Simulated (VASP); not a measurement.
# Driving VASP from ASE on TaAs, part 3 of 3

Do ASE scripts that read TaAs from different structure formats give one answer, and do several routes find one equilibrium volume? All runs use LDA. Left out of this account: 1 further run (fields: a reference on another mesh). The start is a computed cell from the Materials Project.

VASP 6.6.1; LDA; plane waves and PAW (Ta_pv, As).

So far. Step 4 (Relaxing cell and atoms (LDA, through ASE)): It ends with forces under 0.001 eV/Å and a pressure of -0.02 GPa. Step 5 (Equation of state by an ASE loop (LDA)): The fitted volume lies +0.10 % from the relaxed one.

**6. BFGS in ASE (LDA)**

Here ASE drives the relaxation and calls VASP for forces and stress at each step.

Input file run.py:

```python
import numpy as np
from ase.calculators.vasp import Vasp
from ase import Atoms
from ase.optimize import BFGS
from ase.filters import FrechetCellFilter

atoms = Atoms(['Ta', 'Ta', 'As', 'As'],
              cell=[[0.0, -3.44362672, 0.0], [-3.44362672, 0.0, 0.0], [1.72181336, -1.72181336, -5.86794154]],
              scaled_positions=[[0.4999673, 3.27e-05, 6.54e-05], [0.7499673, 0.2500327, 0.5000654], [0.08263212, 0.41736788, 0.83473576], [0.33263212, 0.66736788, 0.33473576]],
              pbc=True)

calc = Vasp(
    xc='lda',
    pp='LDA',
    prec='Accurate',
    encut=400,
    ediff=1e-06,
    nelm=100,
    ismear=-1,
    sigma=0.05,
    lreal=False,
    algo='Normal',
    nbands=22,
    lasph=True,
    lorbit=11,
    lwave=False,
    lcharg=False,
    kpar=4,
    isif=2,
    pp_version='64',
    setups={'Ta': '_pv', 'As': ''},
    kpts=(9, 9, 9),
    gamma=True,
    txt='vasp.out',
)
atoms.calc = calc

BFGS(FrechetCellFilter(atoms)).run(fmax=0.02, steps=30)
print("cell (A, degrees):", np.round(atoms.cell.cellpar(), 4))
print("volume (A^3):", round(atoms.get_volume(), 4))
print("energy (eV):", round(atoms.get_potential_energy(), 6))
print("Fermi level (eV):", round(calc.get_fermi_level(), 4))
print("forces (eV/A):")
print(np.round(atoms.get_forces(), 4))
print("stress (GPa, Voigt, tension positive):", np.round(atoms.get_stress() * 160.21766, 3))
```

Potentials, in the order of the species: Ta_pv and As (LDA family, release 64).

On the command line:

```bash
$ export ASE_VASP_COMMAND="mpirun -np 4 vasp_std"
$ python run.py
```

The program printed:

```text
Step     Time          Energy          fmax
BFGS:    0 --:--:--      -38.895952        0.717748
BFGS:    1 --:--:--      -38.915345        0.583879
BFGS:    2 --:--:--      -38.946218        0.065372
BFGS:    3 --:--:--      -38.946432        0.069804
BFGS:    4 --:--:--      -38.946693        0.076313
BFGS:    5 --:--:--      -38.947134        0.062777
BFGS:    6 --:--:--      -38.947368        0.029122
BFGS:    7 --:--:--      -38.947418        0.009267
cell (A, degrees): [  3.4118   3.4118   6.2522 105.8336  74.1664  90.    ]
volume (A^3): 67.141
energy (eV): -38.944291
Fermi level (eV): 7.2836
forces (eV/A):
[[ 0.      0.      0.0043]
 [ 0.      0.      0.0043]
 [-0.     -0.     -0.0043]
 [-0.     -0.     -0.0043]]
stress (GPa, Voigt, tension positive): [ 0.088  0.088  0.036 -0.    -0.    -0.   ]
```

The job ended after 5.3 min (4 MPI ranks of AMD EPYC 7R43, shared host; peak memory 0.64 GiB).

The INCAR that ASE wrote:

```
ENCUT = 400.000000
SIGMA = 0.050000
EDIFF = 1.00e-06
ALGO = Normal
PREC = Accurate
ISIF = 2
ISMEAR = -1
KPAR = 4
LORBIT = 11
NBANDS = 22
NELM = 100
LASPH = .TRUE.
LCHARG = .FALSE.
LWAVE = .FALSE.
LREAL = .FALSE.
```

The KPOINTS that ASE wrote:

```
KPOINTS created by Atomic Simulation Environment
0
Gamma
9 9 9
0 0 0
```

vasp.out (the last of its runs):

```text
[... set-up lines as in an earlier step ...]
 entering main loop
       N       E                     dE             d eps       ncg     rms          rms(c)
DAV:   1     0.207968682858E+03    0.20797E+03   -0.14585E+04  3308   0.116E+03
DAV:   2    -0.316954410644E+02   -0.23966E+03   -0.22994E+03  3820   0.332E+02
DAV:   3    -0.405829173250E+02   -0.88875E+01   -0.86606E+01  4258   0.586E+01
DAV:   4    -0.407271822994E+02   -0.14426E+00   -0.14360E+00  4006   0.711E+00
DAV:   5    -0.407306601790E+02   -0.34779E-02   -0.34753E-02  4278   0.855E-01    0.225E+01
DAV:   6    -0.390844510617E+02    0.16462E+01   -0.48820E+00  4030   0.135E+01    0.965E+00
DAV:   7    -0.389680903490E+02    0.11636E+00   -0.43266E-01  4646   0.411E+00    0.264E+00
DAV:   8    -0.389478893599E+02    0.20201E-01   -0.40855E-02  4142   0.983E-01    0.269E-01
DAV:   9    -0.389475030494E+02    0.38631E-03   -0.34139E-03  4182   0.303E-01    0.112E-01
DAV:  10    -0.389474204216E+02    0.82628E-04   -0.40553E-04  4026   0.160E-01    0.208E-02
DAV:  11    -0.389474194413E+02    0.98026E-06   -0.27162E-05  4386   0.279E-02    0.135E-02
DAV:  12    -0.389474176242E+02    0.18171E-05   -0.87223E-06  4028   0.207E-02    0.113E-03
DAV:  13    -0.389474176221E+02    0.21155E-08   -0.31282E-07  2484   0.384E-03
   1 F= -.38947418E+02 E0= -.38944291E+02  d E =-.625336E-02
```

From OUTCAR (step 6):

```text
   ENCUT  =  400.0 eV  29.40 Ry    5.42 a.u.   5.56  5.56 10.20*2*pi/ulx,y,z

   NELECT =      32.0000    total number of electrons

 E-fermi :   7.2836

 k-point     1 :       0.0000    0.0000    0.0000
  band No.  band energies     occupation
    ...
     12       4.7693      2.00000
     13       4.8596      2.00000
     14       5.2868      2.00000
     15       5.6422      2.00000
     16       5.6422      2.00000
     17       8.1897      0.00000
     18       8.8988      0.00000
     19       9.7551      0.00000
     20      10.5078      0.00000
     21      10.5078      0.00000
    ...

  Total       -0.0370688     -0.0370688     -0.0152363      0.0000000      0.0000000      0.0000000
  in kB       -0.8845689     -0.8845689     -0.3635806      0.0000000      0.0000000      0.0000000
  external PRESSURE =      -0.7109062 kB  Pullay stress =       0.0000000 kB

 POSITION                                       TOTAL-FORCE (eV/Angst)
 -----------------------------------------------------------------------------------
     -1.70589     -3.41177     -5.76469         0.000000      0.000000      0.004305
      0.00000     -3.41177     -2.88067         0.000000      0.000000      0.004305
      0.00000     -1.70589     -4.81850        -0.000000     -0.000000     -0.004305
     -1.70589     -1.70589     -1.93449        -0.000000     -0.000000     -0.004305
 -----------------------------------------------------------------------------------
    total drift:                               -0.000002      0.000002      0.000171

  FREE ENERGIE OF THE ION-ELECTRON SYSTEM (eV)
  ---------------------------------------------------
  free  energy   TOTEN  =       -38.9474176221 eV

  energy  without entropy=      -38.9411642646  energy(sigma->0) =      -38.94429094

[... 4 parts as in an earlier step ...]

[... 12 further parts left out ...]
```

This step gave:

| Quantity | Value |
| --- | --- |
| optimizer steps | 7 |
| volume after bfgs | 16.79 Å³/atom |

**7. Side by side**

| run | atoms | mesh | energy (eV/atom) | pressure (GPa) |
| --- | --- | --- | --- | --- |
| ASE, structure read from a POSCAR | 4 | 9×9×9 | -9.72321 | -6.579 |
| ASE, structure read from a CIF with its space group | 8 | 6×6×2 | -9.71748 | -6.427 |

**8. Self-consistent run (LDA, through ASE), changed input**

A single point gives energy, forces and stress at these settings. Some settings are moved from the usual, to see what they do.

Edit run.py of step 6 so:

```diff
@@ -3,4 +3,3 @@
 from ase import Atoms
-from ase.optimize import BFGS
-from ase.filters import FrechetCellFilter
+from ase.dft.bandgap import bandgap
 
@@ -16,3 +15,3 @@
     encut=400,
-    ediff=1e-06,
+    ediff=0.001,
     nelm=100,
@@ -37,5 +36,2 @@
 
-BFGS(FrechetCellFilter(atoms)).run(fmax=0.02, steps=30)
-print("cell (A, degrees):", np.round(atoms.cell.cellpar(), 4))
-print("volume (A^3):", round(atoms.get_volume(), 4))
 print("energy (eV):", round(atoms.get_potential_energy(), 6))
@@ -45 +41,3 @@
 print("stress (GPa, Voigt, tension positive):", np.round(atoms.get_stress() * 160.21766, 3))
+gap, p1, p2 = bandgap(calc, direct=False)
+print("gap on the mesh (eV):", round(gap, 4))
```

The program printed:

```text
energy (eV): -38.892918
Fermi level (eV): 6.9147
forces (eV/A):
[[ 0.     -0.      0.0188]
 [ 0.     -0.      0.0188]
 [-0.      0.     -0.0188]
 [-0.      0.     -0.0188]]
stress (GPa, Voigt, tension positive): [ 6.231  6.231  6.222 -0.    -0.    -0.   ]
gap on the mesh (eV): 0.0
```

Run time: 30 s. Hardware: 4 MPI ranks; peak memory 0.62 GiB; 79 s of CPU time.

The INCAR that ASE wrote:

```
ENCUT = 400.000000
SIGMA = 0.050000
EDIFF = 1.00e-03
ALGO = Normal
PREC = Accurate
ISIF = 2
ISMEAR = -1
KPAR = 4
LORBIT = 11
NBANDS = 22
NELM = 100
LASPH = .TRUE.
LCHARG = .FALSE.
LWAVE = .FALSE.
LREAL = .FALSE.
```

ASE turned this into the KPOINTS:

```
KPOINTS created by Atomic Simulation Environment
0
Gamma
9 9 9
0 0 0
```

VASP's own log, vasp.out:

```text
[... set-up lines as in an earlier step ...]
 entering main loop
       N       E                     dE             d eps       ncg     rms          rms(c)
DAV:   1     0.204924183529E+03    0.20492E+03   -0.14617E+04  3332   0.115E+03
DAV:   2    -0.315252725217E+02   -0.23645E+03   -0.22669E+03  3842   0.326E+02
DAV:   3    -0.406264268314E+02   -0.91012E+01   -0.88537E+01  4236   0.587E+01
DAV:   4    -0.407860983203E+02   -0.15967E+00   -0.15886E+00  4052   0.736E+00
DAV:   5    -0.407901332246E+02   -0.40349E-02   -0.40314E-02  4296   0.886E-01    0.210E+01
DAV:   6    -0.390265050411E+02    0.17636E+01   -0.54778E+00  4016   0.139E+01    0.876E+00
DAV:   7    -0.389172130409E+02    0.10929E+00   -0.44101E-01  4652   0.405E+00    0.258E+00
DAV:   8    -0.388964909440E+02    0.20722E-01   -0.41614E-02  4124   0.944E-01    0.272E-01
DAV:   9    -0.388960479656E+02    0.44298E-03   -0.37142E-03  4018   0.306E-01
   1 F= -.38896048E+02 E0= -.38892917E+02  d E =-.626093E-02
```

OUTCAR, selected parts (step 8):

```text
   NELECT =      32.0000    total number of electrons

 E-fermi :   6.9147

 k-point     1 :       0.0000    0.0000    0.0000
  band No.  band energies     occupation
    ...
     12       4.4778      2.00000
     13       4.5954      2.00000
     14       4.9756      2.00000
     15       5.3183      2.00000
     16       5.3183      2.00000
     17       7.8163      0.00000
     18       8.4651      0.00000
     19       9.2416      0.00000
     20      10.0194      0.00000
     21      10.0194      0.00000
    ...

  Total       -2.7061124     -2.7061124     -2.7024280      0.0000000      0.0000000      0.0000000
  in kB      -62.3072373    -62.3072373    -62.2224053      0.0000000      0.0000000      0.0000000
  external PRESSURE =     -62.2789599 kB  Pullay stress =       0.0000000 kB

 POSITION                                       TOTAL-FORCE (eV/Angst)
 -----------------------------------------------------------------------------------
      0.00000     -1.72181     -0.00038         0.000000     -0.000000      0.018755
      0.00000     -3.44363     -2.93435         0.000000     -0.000000      0.018755
      0.00000     -1.72181     -4.89818        -0.000000      0.000000     -0.018755
     -1.72181     -1.72181     -1.96421        -0.000000      0.000000     -0.018755
 -----------------------------------------------------------------------------------
    total drift:                               -0.000001      0.000001     -0.000340

  FREE ENERGIE OF THE ION-ELECTRON SYSTEM (eV)
  ---------------------------------------------------
  free  energy   TOTEN  =       -38.8960479656 eV

  energy  without entropy=      -38.8897870312  energy(sigma->0) =      -38.89291750

[... 6 parts as in an earlier step ...]

[... 11 further parts left out ...]
```

The run converged; its settings lie outside those of the reference runs, so its numbers are set aside.

Settings moved from the usual: EDIFF = 0.001.

**9. What came out**

```yaml
energy_ase_structure_read_from_a_poscar: -9.72321 eV/atom
energy_ase_structure_read_from_a_cif_with_its_space_group: -9.71748 eV/atom
volume_from_vasp_s_own_relaxation: 16.78 Å³/atom
volume_from_the_fit_of_the_ase_volume_loop: 16.80 Å³/atom
volume_from_bfgs_in_ase: 16.79 Å³/atom
```

In words: With the structure read from a CIF with its space group, ASE's run differs from the first script by +5.7 meV an atom, on the larger cell and its own mesh. The routes to the equilibrium volume agree within 0.10 %. VASP's relaxation keeps the plane waves of its start, while ASE starts VASP afresh at each cell, and a loop at fixed shape can't relax anything but the volume.

[Lines on the potential files, build, host, timing and source positions are cut from VASP's logs without a mark.]

[Logs are printed without paths, hosts, clocks, repeated set-up lines and the standing remarks that a program may print on its own settings, such as how far it seeks lower states.]

[Hosts, paths, dates, database ids (printed as entryN), source tags and the programs' standing remarks are cut or masked in the printed files.]

[A measured line is paired with the nearest computed mode of its activity, which favours agreement.]

[In band tables of VASP the shares of atoms and orbitals are scaled to a sum of 1 inside the atoms' spheres.]
